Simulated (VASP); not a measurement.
# ZnNi (Pm-3m) in VASP: further runs, part 2 of 2

VASP 6.6.1.

### 5 Single point, PBE, collinear spin, ferromagnetic start

Input file run.py:

```python
from ase.calculators.vasp import Vasp
from ase.dft.bandgap import bandgap
from ase.io import read

atoms = read('POSCAR')
atoms.set_initial_magnetic_moments([0.0, 1.0])
calc = Vasp(
    directory='calc',
    xc='pbe',
    pp='PBE',
    setups='minimal',
    prec='Accurate',
    encut=500,
    ediff=1e-06,
    ismear=0,
    sigma=0.1,
    lreal=False,
    lasph=True,
    nelm=100,
    algo='Fast',
    isif=2,
    lwave=False,
    lcharg=False,
    ispin=2,
    lorbit=11,
    lmaxmix=4,
    kpts=[9, 9, 9],
    gamma=True,
    nbands=22,
)
atoms.calc = calc

print('energy (eV):', atoms.get_potential_energy())
print('free energy (eV):', atoms.get_potential_energy(force_consistent=True))
print('forces (eV/A):')
print(atoms.get_forces())
print('stress (eV/A^3, Voigt):', atoms.get_stress())
print('Fermi level (eV):', calc.get_fermi_level())
print('moment (muB):', atoms.get_magnetic_moment())
print('site moments (muB):', atoms.get_magnetic_moments())
gap, top, bottom = bandgap(calc)
print('band gap (eV):', gap, 'from (spin, k, band)', top, 'to', bottom)
```

Input file POSCAR:

```
ZnNi
1.0
    2.9083000000      0.0000000000      0.0000000000
    0.0000000000      2.9083000000      0.0000000000
    0.0000000000      0.0000000000      2.9083000000
Zn Ni
1 1
Direct
    0.5000000000      0.5000000000      0.5000000000
    0.0000000000      0.0000000000      0.0000000000
```

Potentials or basis: VASP PAW PBE potentials, release 64 (Zn, Ni).

On the command line:

```sh
$ python run.py
```

Standard output:

```text
energy (eV): -7.05211599
free energy (eV): -7.05562132
forces (eV/A):
[[0. 0. 0.]
 [0. 0. 0.]]
stress (eV/A^3, Voigt): [ 0.01116744  0.01116744  0.01116744 -0.          0.         -0.        ]
Fermi level (eV): 5.91562844
moment (muB): 0.1025488
site moments (muB): [0.    0.103]
band gap (eV): 0.0 from (spin, k, band) (None, None, None) to (None, None, None)
```

OUTCAR:

```text
ENCUT = 500.000000
   EDIFF = 1.00e-06
   GGA = PE
   PREC = Accurate
   ISIF = 2
   ISMEAR = 0
   ISPIN = 2
   LORBIT = 11
   NELM = 100
   LASPH = .TRUE.
   LREAL = .FALSE.

 ion  position               nearest neighbor table
   1  0.500  0.500  0.500-   2 2.52   2 2.52   2 2.52   2 2.52   2 2.52   2 2.52   2 2.52   2 2.52

   2  0.000  0.000  0.000-   1 2.52   1 2.52   1 2.52   1 2.52   1 2.52   1 2.52   1 2.52   1 2.52

  LATTYP: Found a simple cubic cell.
 ALAT       =     2.9083000000

  Lattice vectors:

 A1 = (   2.9083000000,   0.0000000000,   0.0000000000)
 A2 = (   0.0000000000,   2.9083000000,   0.0000000000)
 A3 = (   0.0000000000,   0.0000000000,   2.9083000000)

Analysis of symmetry for initial positions (statically):
=====================================================================
 Subroutine PRICEL returns:
 Original cell was already a primitive cell.

 Routine SETGRP: Setting up the symmetry group for a
 simple cubic supercell.

 Subroutine GETGRP returns: Found 48 space group operations
 (whereof 48 operations were pure point group operations)
 out of a pool of 48 trial point group operations.

The static configuration has the point symmetry O_h .

Analysis of symmetry for dynamics (positions and initial velocities):
=====================================================================
 Subroutine PRICEL returns:
 Original cell was already a primitive cell.

 Routine SETGRP: Setting up the symmetry group for a
 simple cubic supercell.

 Subroutine GETGRP returns: Found 48 space group operations
 (whereof 48 operations were pure point group operations)
 out of a pool of 48 trial point group operations.

The dynamic configuration has the point symmetry O_h .

Analysis of structural, dynamic, and magnetic symmetry:
=====================================================================
 Subroutine PRICEL returns:
 Original cell was already a primitive cell.

 Routine SETGRP: Setting up the symmetry group for a
 simple cubic supercell.

 Subroutine GETGRP returns: Found 48 space group operations
 (whereof 48 operations were pure point group operations)
 out of a pool of 48 trial point group operations.

The overall configuration has the point symmetry O_h .

 Subroutine INISYM returns: Found 48 space group operations
 (whereof 48 operations are pure point group operations),
 and found     1 'primitive' translations

----------------------------------------------------------------------------------------

                                     Primitive cell
[... 115 lines left out ...]
   LORBIT       =     11    0 simple, 1 ext, 2 COOP (PROOUT), +10 PAW based schemes
   GGA     = PE    functional components
   LHFCALC =     F    Hartree Fock is set to
   AEXX    =    0.0000 exact exchange contribution
   IVDW    =     0    specifies the selected vdW correction
   LEPSILON=     F    determine dielectric tensor
   LRPA    =     F    only Hartree local field effects (RPA)
 spin polarized calculation
 RMM-DIIS sequential band-by-band and
 Gauss-broadening in eV      SIGMA  =   0.10
  energy-cutoff  :      500.00
  volume of cell :       24.60
 maximum number of plane-waves:       638
 NGX is ok and might be reduce to    24
   NGX = 11   NGY = 11   NGZ = 11

 number of electron      21.9999998 magnetization       0.1025488

 Free energy of the ion-electron system (eV)
  ---------------------------------------------------
  ext. energy  EPLUGINS =         0.00000000
  ---------------------------------------------------
  free energy    TOTEN  =        -7.05562132 eV

  energy without entropy =       -7.04861066  energy(sigma->0) =       -7.05211599

 E-fermi :   5.9156     XC(G=0): -12.6127

 val. band max:        5.9000456595   @ k =   0.4444   0.0000   0.0000
 cond. band min:       5.9212253137   @ k =   0.4444   0.1111   0.0000
 fundamental gap:      0.0211796541
 Fermi energy:         5.9156284399

 spin component 1

 k-point     1 :       0.0000    0.0000    0.0000
  band No.  band energies     occupation
      1      -4.0121      1.00000
      2      -1.5936      1.00000
      3      -1.5936      1.00000
      4      -0.8438      1.00000
      5      -0.8438      1.00000
      6      -0.8438      1.00000
[... 589 lines left out ...]
     21      31.4213      0.00000
     22      32.8318      0.00000

 [... further k-points ...]

 spin component 2

 k-point     1 :       0.0000    0.0000    0.0000
  band No.  band energies     occupation
      1      -4.0063      1.00000
      2      -1.5908      1.00000
      3      -1.5908      1.00000
      4      -0.8441      1.00000
      5      -0.8441      1.00000
      6      -0.8441      1.00000
[... 589 lines left out ...]
     21      31.4269      0.00000
     22      32.8427      0.00000

 [... further k-points ...]

------------------------ aborting loop because EDIFF is reached ----------------------------------------

  FORCE on cell =-STRESS in cart. coord.  units (eV):
  Direction    XX          YY          ZZ          XY          YZ          ZX
  --------------------------------------------------------------------------------------
  -------------------------------------------------------------------------------------
  Total       -0.2747079     -0.2747079     -0.2747079     -0.0000000     -0.0000000     -0.0000000
  in kB      -17.8922184    -17.8922184    -17.8922184     -0.0000000     -0.0000000     -0.0000000
  external PRESSURE =     -17.8922184 kB  Pullay stress =       0.0000000 kB

 VOLUME and BASIS-vectors are now :
 -----------------------------------------------------------------------------
  energy-cutoff  :      500.00
  volume of cell :       24.60
      direct lattice vectors                 reciprocal lattice vectors
     2.908300000  0.000000000  0.000000000     0.343843482  0.000000000  0.000000000
     0.000000000  2.908300000  0.000000000     0.000000000  0.343843482  0.000000000
     0.000000000  0.000000000  2.908300000     0.000000000  0.000000000  0.343843482

 POSITION                                       TOTAL-FORCE (eV/Angst)
 -----------------------------------------------------------------------------------
      1.45415      1.45415      1.45415         0.000000      0.000000      0.000000
      0.00000      0.00000      0.00000         0.000000      0.000000      0.000000
 -----------------------------------------------------------------------------------
    total drift:                                0.000000      0.000000     -0.000000

  FREE ENERGIE OF THE ION-ELECTRON SYSTEM (eV)
  ---------------------------------------------------
  free  energy   TOTEN  =        -7.0556213215 eV

  energy  without entropy=       -7.0486106614  energy(sigma->0) =       -7.05211599

 total charge

# of ion       s       p       d       tot
------------------------------------------
    1        0.599   0.534   9.746  10.880
    2        0.415   0.404   8.427   9.246
--------------------------------------------------
tot          1.014   0.938  18.174  20.126

 magnetization (x)

# of ion       s       p       d       tot
------------------------------------------
    1       -0.000   0.002  -0.002   0.000
    2        0.005  -0.000   0.098   0.103
--------------------------------------------------
tot          0.005   0.002   0.096   0.103
```

INCAR:

```text
ENCUT = 500.000000
SIGMA = 0.100000
EDIFF = 1.00e-06
ALGO = Fast
GGA = PE
PREC = Accurate
ISIF = 2
ISMEAR = 0
ISPIN = 2
LMAXMIX = 4
LORBIT = 11
NBANDS = 22
NELM = 100
LASPH = .TRUE.
LCHARG = .FALSE.
LWAVE = .FALSE.
LREAL = .FALSE.
MAGMOM = 1*0.0000 1*1.0000
```

Run time: 33 s. Hardware: 1 thread of Intel Xeon Platinum 8259CL at 2.50GHz (Skylake/Cascade Lake), shared host; peak memory 0.16 GiB.

What came out:

```yaml
Free_energy: -7.0556 eV
Pressure: -1.8 GPa
Band_gap_on_the_k_mesh: none (metal or under the smearing width)
Net_moment: 0.10 μB per cell
Site_moments: Zn +0.00; Ni +0.10 μB
Valence_electrons_inside_the_program's_atomic_spheres: Zn 10.88; Ni 9.25
```

Levels at points of the mesh, in eV from the Fermi level:
Spin up:
| k point | band 8 | band 9 | band 10 | band 11 | band 12 | band 13 | band 14 | band 15 |
| --- | --- | --- | --- | --- | --- | --- | --- | --- |
| (0.00, 0.00, 0.00) | -2.18 | -0.94 | -0.94 | -0.94 | 7.13 | 7.13 | 7.13 | 12.46 |
Spin down:
```csv
k point,band 9,band 10,band 11,band 12,band 13,band 14
"(0.00, 0.00, 0.00)",-0.88,-0.88,-0.88,7.13,7.13,7.13
```

### 6 For comparison

An earlier run on the cell as given: functional PBE; potentials or basis VASP PAW PBE potentials, release 64 (Zn, Ni); cutoff 520 eV; k mesh 9 × 9 × 9; occupations fermi-dirac, width 0.05 eV; collinear spin, ferromagnetic start; starting moments [0.0, 1.0] μB.

* Pressure: -1.9 GPa
* Band gap on the k mesh: none (metal or under the smearing width)
* Net moment: 0.04 μB per cell
* Site moments: Zn +0.00; Ni +0.04 μB
* Valence electrons inside the program's atomic spheres: Zn 10.88; Ni 9.25

### 7 Summary

```tsv
level	potentials or basis	cutoff (eV)	smearing	gap on the mesh (eV)	pressure (GPa)	moment (μB)
LDA	VASP PAW LDA potentials, release 64 (Zn, Ni)	500	gaussian 0.1 eV	none	-14.9	0.00
PBE	VASP PAW PBE potentials, release 64 (Zn, Ni)	500	gaussian 0.1 eV	none	-1.8	0.10
PBE	VASP PAW PBE potentials, release 64 (Zn, Ni)	520	fermi-dirac 0.05 eV	none	-1.9	0.04
```

Alike in all rows: task single point; spin collinear, ferromagnetic start; cell as given; k mesh 9 × 9 × 9.

Absolute energies hang on the potentials; compare differences alone.
